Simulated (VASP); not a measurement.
# Dielectric function of InP

Wanted: where InP absorbs light, and how strongly it screens. The cell is of the zinc-blende type, one of the forms listed for this formula. Left out of this account: 1 further run (dielectric: left out by a picked rule on small gaps (direct gap under 1 eV, or under 0.5 eV with spin-orbit coupling)). The start is a cell from a database of measured crystal structures.

Method: PBE; plane waves and PAW (In_d, P), in the first sound run; inputs show where later runs differ, in VASP 6.6.1.

The database entry behind the starting cell differs from later determinations by our own check (0.1 to 0.3 % short, probably kX units), so it need not match the best structure at ambient conditions.

### 1. The structure

The structure is cubic, space group F-43m (No. 216). Conventional cell: a = 5.861 Å, b = 5.861 Å, c = 5.861 Å, α = 90.00°, β = 90.00°, γ = 90.00°. Nearest to In lie 4 P at 2.54 Å. Nearest to P lie 4 In at 2.54 Å. Farther neighbours are not listed.

As a file:

```cif
data_structure
_symmetry_space_group_name_H-M 'F-43m'
_symmetry_Int_Tables_number 216
_cell_length_a 5.8610
_cell_length_b 5.8610
_cell_length_c 5.8610
_cell_angle_alpha 90.000
_cell_angle_beta 90.000
_cell_angle_gamma 90.000
_cell_volume 201.33
loop_
_atom_site_label
_atom_site_type_symbol
_atom_site_symmetry_multiplicity
_atom_site_Wyckoff_symbol
_atom_site_fract_x
_atom_site_fract_y
_atom_site_fract_z
_atom_site_occupancy
In1 In 4 a 0.00000 0.00000 0.00000 1
P1 P 4 c 0.25000 0.25000 0.25000 1
```

### 2. Ground state

The ground state comes first.

The input, INCAR:

```
SYSTEM = InP
PREC = Accurate
ENCUT = 400
EDIFF = 1E-07
NELM = 100
ISMEAR = 0
SIGMA = 0.05
LREAL = .FALSE.
ALGO = Normal
GGA = PE
NBANDS = 15
LORBIT = 11
LWAVE = .FALSE.
LCHARG = .FALSE.
KPAR = 4
```

The input, POSCAR:

```
InP
1.0
    0.0000000000      2.9305000000      2.9305000000
    2.9305000000      0.0000000000      2.9305000000
    2.9305000000      2.9305000000      0.0000000000
In P
1 1
Direct
    0.0000000000      0.0000000000      0.0000000000
    0.7500000000      0.7500000000      0.7500000000
```

The input, KPOINTS:

```
Automatic mesh
0
Gamma
7 7 7
0 0 0
```

The projector-augmented-wave data sets are In_d and P (PBE family, release 64).

The run is started by

```
> mpirun -np 4 vasp_std
```

The program printed:

```text
[banner, memory and clock lines left out]
running    4 mpi-ranks, on    1 nodes
 distrk:  each k-point on    1 cores,    4 groups
 distr:  one band on    1 cores,    1 groups

 POSCAR found type information on POSCAR InP
 POSCAR found :  2 types and       2 ions
 LDA part: xc-table for (Slater+PW92), standard interpolation
 POSCAR, INCAR and KPOINTS ok, starting setup
 FFT: planning ... GRIDC
 FFT: planning ... GRID_SOFT
 FFT: planning ... GRID
 WAVECAR not read
 entering main loop
       N       E                     dE             d eps       ncg     rms          rms(c)
DAV:   1     0.101177077066E+03    0.10118E+03   -0.73675E+03   622   0.110E+03
DAV:   2    -0.220266765023E+01   -0.10338E+03   -0.99782E+02   642   0.280E+02
DAV:   3    -0.863149361208E+01   -0.64288E+01   -0.64018E+01   782   0.728E+01
DAV:   4    -0.879472620224E+01   -0.16323E+00   -0.16320E+00   762   0.129E+01
DAV:   5    -0.880137587185E+01   -0.66497E-02   -0.66496E-02   897   0.205E+00    0.568E+00
DAV:   6    -0.840516085288E+01    0.39622E+00   -0.64955E-01   936   0.138E+01    0.344E+00
DAV:   7    -0.837596843456E+01    0.29192E-01   -0.17348E-01   845   0.343E+00    0.126E+00
DAV:   8    -0.837632502995E+01   -0.35660E-03   -0.15919E-02   783   0.161E+00    0.346E-01
DAV:   9    -0.837698502898E+01   -0.66000E-03   -0.15117E-03   761   0.459E-01    0.168E-01
DAV:  10    -0.837711132850E+01   -0.12630E-03   -0.23998E-04   969   0.188E-01    0.118E-01
DAV:  11    -0.837718052668E+01   -0.69198E-04   -0.80202E-05   677   0.768E-02    0.245E-02
DAV:  12    -0.837718281767E+01   -0.22910E-05   -0.12246E-05   803   0.533E-02    0.156E-02
DAV:  13    -0.837718310165E+01   -0.28398E-06   -0.10933E-06   684   0.682E-03    0.130E-02
DAV:  14    -0.837718340381E+01   -0.30216E-06   -0.40316E-07   698   0.605E-03    0.177E-03
DAV:  15    -0.837718336364E+01    0.40176E-07   -0.13085E-08   433   0.939E-04
   1 F= -.83771834E+01 E0= -.83771834E+01  d E =-.274682E-15
```

Wall time 2.6 s (4 MPI ranks of Intel Xeon 6975P-C (Granite Rapids), shared host); peak memory 0.56 GiB; 8.1 s of CPU time.

Lines that name or quote the potential files are left out of all logs, and their timing lines are given in words.

From OUTCAR (step 2):

```text
ion  position               nearest neighbor table
   1  0.000  0.000  0.000-   2 2.54   2 2.54   2 2.54   2 2.54
   2  0.750  0.750  0.750-   1 2.54   1 2.54   1 2.54   1 2.54

  LATTYP: Found a face centered cubic cell.
 ALAT       =     5.8610000000

 Subroutine GETGRP returns: Found 24 space group operations
 (whereof 24 operations were pure point group operations)

The static configuration has the point symmetry T_d .

 Found     20 irreducible k-points:

   k-points           NKPTS =     20   k-points in BZ     NKDIM =     20   number of bands    NBANDS=     15

   dimension x,y,z NGX =    28 NGY =   28 NGZ =   28
   dimension x,y,z NGXF=    56 NGYF=   56 NGZF=   56

   ENCUT  =  400.0 eV  29.40 Ry    5.42 a.u.   6.76  6.76  6.76*2*pi/ulx,y,z

   NELECT =      18.0000    total number of electrons

 k-points in reciprocal lattice and weights: Automatic mesh
   0.00000000  0.00000000  0.00000000       0.003
   0.14285714  0.00000000  0.00000000       0.023
   0.28571429  0.00000000  0.00000000       0.023
   0.42857143  0.00000000  0.00000000       0.023
   0.14285714  0.14285714  0.00000000       0.017
   0.28571429  0.14285714  0.00000000       0.070
   0.42857143  0.14285714  0.00000000       0.070
  -0.42857143  0.14285714  0.00000000       0.070
  -0.28571429  0.14285714  0.00000000       0.070
[...]
-0.42857143  0.42857143  0.14285714       0.070
  -0.28571429  0.42857143  0.14285714       0.070

 average (electrostatic) potential at core
       1 -95.6448       2 -82.7239

 E-fermi :   5.4543

 k-point     1 :       0.0000    0.0000    0.0000
  band No.  band energies     occupation
    ...
      5      -8.8453      2.00000
      6      -6.3261      2.00000
      7       5.1920      2.00000
      8       5.1920      2.00000
      9       5.1920      2.00000
     10       5.9028      0.00000
     11       9.2818      0.00000
     12       9.2818      0.00000
     13       9.2818      0.00000
     14      13.7720      0.00000
    ...

 k-point     2 :       0.1429    0.0000    0.0000
  band No.  band energies     occupation
    ...
      5      -8.8450      2.00000
      6      -6.0941      2.00000
      7       3.3785      2.00000
      8       4.9571      2.00000
      9       4.9571      2.00000
     10       6.9256      0.00000
     11       9.5259      0.00000
     12       9.6281      0.00000
     13       9.6281      0.00000
     14      13.9088      0.00000
    ...

 k-point     3 :       0.2857    0.0000    0.0000
  band No.  band energies     occupation
    ...
      5      -8.8409      2.00000
      6      -5.4637      2.00000
      7       1.2464      2.00000
      8       4.5338      2.00000
      9       4.5338      2.00000
     10       6.9295      0.00000
     11      10.0384      0.00000
     12      10.0384      0.00000
     13      10.9277      0.00000
     14      13.9356      0.00000
    ...

  Total        1.0296608      1.0296608      1.0296608      0.0000000     -0.0000000     -0.0000000
  in kB       32.7755191     32.7755191     32.7755191      0.0000000     -0.0000000     -0.0000000
  external PRESSURE =      32.7755191 kB  Pullay stress =       0.0000000 kB

  energy-cutoff  :      400.00
  volume of cell :       50.33
      direct lattice vectors                 reciprocal lattice vectors
     0.000000000  2.930500000  2.930500000    -0.170619348  0.170619348  0.170619348
     2.930500000  0.000000000  2.930500000     0.170619348 -0.170619348  0.170619348
     2.930500000  2.930500000  0.000000000     0.170619348  0.170619348 -0.170619348

 POSITION                                       TOTAL-FORCE (eV/Angst)
 -----------------------------------------------------------------------------------
      0.00000      0.00000      0.00000         0.000000      0.000000      0.000000
      4.39575      4.39575      4.39575        -0.000000     -0.000000     -0.000000
 -----------------------------------------------------------------------------------
    total drift:                               -0.000000     -0.000000      0.000000

  FREE ENERGIE OF THE ION-ELECTRON SYSTEM (eV)
  ---------------------------------------------------
  free  energy   TOTEN  =        -8.3771833636 eV

  energy  without entropy=       -8.3771833636  energy(sigma->0) =       -8.37718336

 total charge
# of ion       s       p       d       tot
------------------------------------------
    1        0.827   0.768   9.901  11.495
    2        1.030   1.498   0.000   2.528
--------------------------------------------------
tot          1.857   2.266   9.901  14.023

[... 3 further parts left out ...]
```

The gap is read on the k-mesh alone, so it is an upper bound where the band edges lie off the mesh.

This step gave:

* free energy (TOTEN): -8.377 eV
* Fermi energy: 5.454 eV
* pressure: 3.278 GPa
* gap on the k-mesh: 0.7108 eV
* least direct gap on the k-mesh: 0.7108 eV

The cell has a gap of 0.711 eV on this mesh and a pressure of +3.3 GPa, which holds the misfit of the given cell and coordinates with this functional, and any error of cutoff, mesh and data sets. Spin-orbit coupling is left out, which can shift or reorder these edges.

### 3. Spectrum

LOPTICS sums the direct transitions; the mesh is finer and NBANDS larger than for the ground state.

Edit INCAR of step 2 so:

```diff
@@ -10,4 +10,3 @@
 GGA = PE
-NBANDS = 15
-LORBIT = 11
+NBANDS = 32
 LWAVE = .FALSE.
@@ -15 +14,4 @@
 KPAR = 4
+LOPTICS = .TRUE.
+NEDOS = 2000
+CSHIFT = 0.15
```

POSCAR is that of step 2.

The input, KPOINTS:

```
Automatic mesh
0
Gamma
10 10 10
0 0 0
```

The run is started by

```
> mpirun -np 4 vasp_std
```

The program printed:

```text
[... set-up lines as in an earlier step ...]
 entering main loop
       N       E                     dE             d eps       ncg     rms          rms(c)
DAV:   1     0.134587248629E+03    0.13459E+03   -0.56453E+03  3416   0.518E+02
DAV:   2     0.643560424109E+01   -0.12815E+03   -0.11507E+03  3288   0.206E+02
DAV:   3    -0.836890199536E+01   -0.14805E+02   -0.14595E+02  3744   0.546E+01
DAV:   4    -0.879272954059E+01   -0.42383E+00   -0.42347E+00  3576   0.927E+00
DAV:   5    -0.880380884237E+01   -0.11079E-01   -0.11078E-01  4624   0.145E+00    0.570E+00
DAV:   6    -0.841234983911E+01    0.39146E+00   -0.24536E-01  4920   0.641E+00    0.326E+00
DAV:   7    -0.838048668302E+01    0.31863E-01   -0.65263E-02  4312   0.145E+00    0.132E+00
DAV:   8    -0.838109494191E+01   -0.60826E-03   -0.11893E-02  3776   0.622E-01    0.221E-01
DAV:   9    -0.838155224552E+01   -0.45730E-03   -0.68567E-04  3776   0.130E-01    0.114E-01
DAV:  10    -0.838171180049E+01   -0.15955E-03   -0.10255E-04  3808   0.101E-01    0.467E-02
DAV:  11    -0.838177886315E+01   -0.67063E-04   -0.57336E-05  3576   0.420E-02    0.938E-03
DAV:  12    -0.838177967335E+01   -0.81020E-06   -0.21027E-06  3960   0.659E-03    0.702E-03
DAV:  13    -0.838178021220E+01   -0.53886E-06   -0.10924E-06  3600   0.338E-03    0.316E-03
DAV:  14    -0.838178026061E+01   -0.48404E-07   -0.28358E-08  3656   0.831E-04
   1 F= -.83817803E+01 E0= -.83817803E+01  d E =-.309658E-11
 optical routines
 imaginary and real dielectric function
 recalculating local potential from charge density
 direction            1
 direction            2
 direction            3
```

Wall time 6.8 s (4 MPI ranks); peak memory 0.82 GiB; 26 s of CPU time.

Parts of OUTCAR (step 3):

```text
The static configuration has the point symmetry T_d .

 Found     47 irreducible k-points:

   k-points           NKPTS =     47   k-points in BZ     NKDIM =     47   number of bands    NBANDS=     32

   NELECT =      18.0000    total number of electrons

 E-fermi :   5.3958

 k-point     1 :       0.0000    0.0000    0.0000
  band No.  band energies     occupation
    ...
      5      -8.8445      2.00000
      6      -6.3288      2.00000
      7       5.1889      2.00000
      8       5.1889      2.00000
      9       5.1889      2.00000
     10       5.9007      0.00000
     11       9.2810      0.00000
     12       9.2810      0.00000
     13       9.2810      0.00000
     14      13.7703      0.00000
    ...

 k-point     2 :       0.1000    0.0000    0.0000
  band No.  band energies     occupation
    ...
      5      -8.8444      2.00000
      6      -6.2139      2.00000
      7       4.0308      2.00000
      8       5.0649      2.00000
      9       5.0649      2.00000
     10       6.6880      0.00000
     11       9.3480      0.00000
     12       9.4680      0.00000
     13       9.4680      0.00000
     14      14.1513      0.00000
    ...

  Total        1.0321004      1.0321004      1.0321004      0.0000000      0.0000000      0.0000000
  in kB       32.8531768     32.8531768     32.8531768      0.0000000      0.0000000      0.0000000
  external PRESSURE =      32.8531768 kB  Pullay stress =       0.0000000 kB

  FREE ENERGIE OF THE ION-ELECTRON SYSTEM (eV)
  ---------------------------------------------------
  free  energy   TOTEN  =        -8.3817802606 eV

  energy  without entropy=       -8.3817802606  energy(sigma->0) =       -8.38178026

 plasma frequency squared (from intraband transitions) (eV^2)
  --------------------------------------------------------------------------------------
       0.000      -0.000       0.000
       0.000       0.000       0.000
       0.000       0.000       0.000

[... 7 parts as in an earlier step ...]

[... 6 further parts left out ...]
```

These are independent-particle spectra without excitons or local fields, and fine structure depends on the mesh and on CSHIFT.

Numbers from this step:

| Property | Result |
| --- | --- |
| free energy (TOTEN) | -8.382 eV |
| Fermi energy | 5.396 eV |
| pressure | 3.285 GPa |
| gap on the k-mesh | 0.7118 eV |
| least direct gap on the k-mesh | 0.7118 eV |

The imaginary dielectric function, xx has structure finer than the step of the table below, so its rows give means over 1 eV, whole bins alone (the curve runs from 0 to 25.0 eV). Peaks (eV: height): 0.7: 4.33, 4.2: 24.5, 5.0: 16.9.

Absorption under the direct gap is the tail of the CSHIFT broadening, and fine structure depends on the mesh. Table of imaginary dielectric function, xx by photon energy; means over each step:

```csv
photon energy (eV),"imaginary dielectric function, xx"
1,2.27
2,5.68
3,9.10
4,15.7
5,12.4
6,7.57
7,4.23
8,2.57
9,1.74
10,1.15
11,0.740
12,0.545
13,0.423
14,0.277
15,0.235
16,0.251
17,0.313
18,0.276
19,0.360
20,0.300
21,0.218
22,0.172
23,0.200
24,0.177
```

Real dielectric function, xx against photon energy:

photon energy (eV), real dielectric function, xx and a bar from the least value:
```
        0       12.9 ###########################
        1       10.9 ########################
        2       14.9 ##############################
        3       11.6 #########################
        4       13.6 ############################
        5       -1.3 #####
        6       -4.3 
        7       -4.0 #
        8       -2.8 ##
        9       -1.8 ####
       10       -1.4 #####
       11       -1.1 #####
       12       -0.6 ######
       13       -0.4 ######
       14       -0.1 #######
       15        0.1 #######
       16        0.3 #######
       17        0.4 #######
       18        0.5 ########
       19        0.5 #######
       20        0.4 #######
       21        0.5 ########
       22        0.6 ########
       23        0.6 ########
       24        0.7 ########
```

[end of part 1 of 2]

[Lines on the potential files, build, host, timing and source positions are cut from VASP's logs without a mark.]

[Logs are printed without paths, hosts, clocks, repeated set-up lines and the standing remarks that a program may print on its own settings, such as how far it seeks lower states.]

[Hosts, paths, dates, database ids (printed as entryN), source tags and the programs' standing remarks are cut or masked in the printed files.]
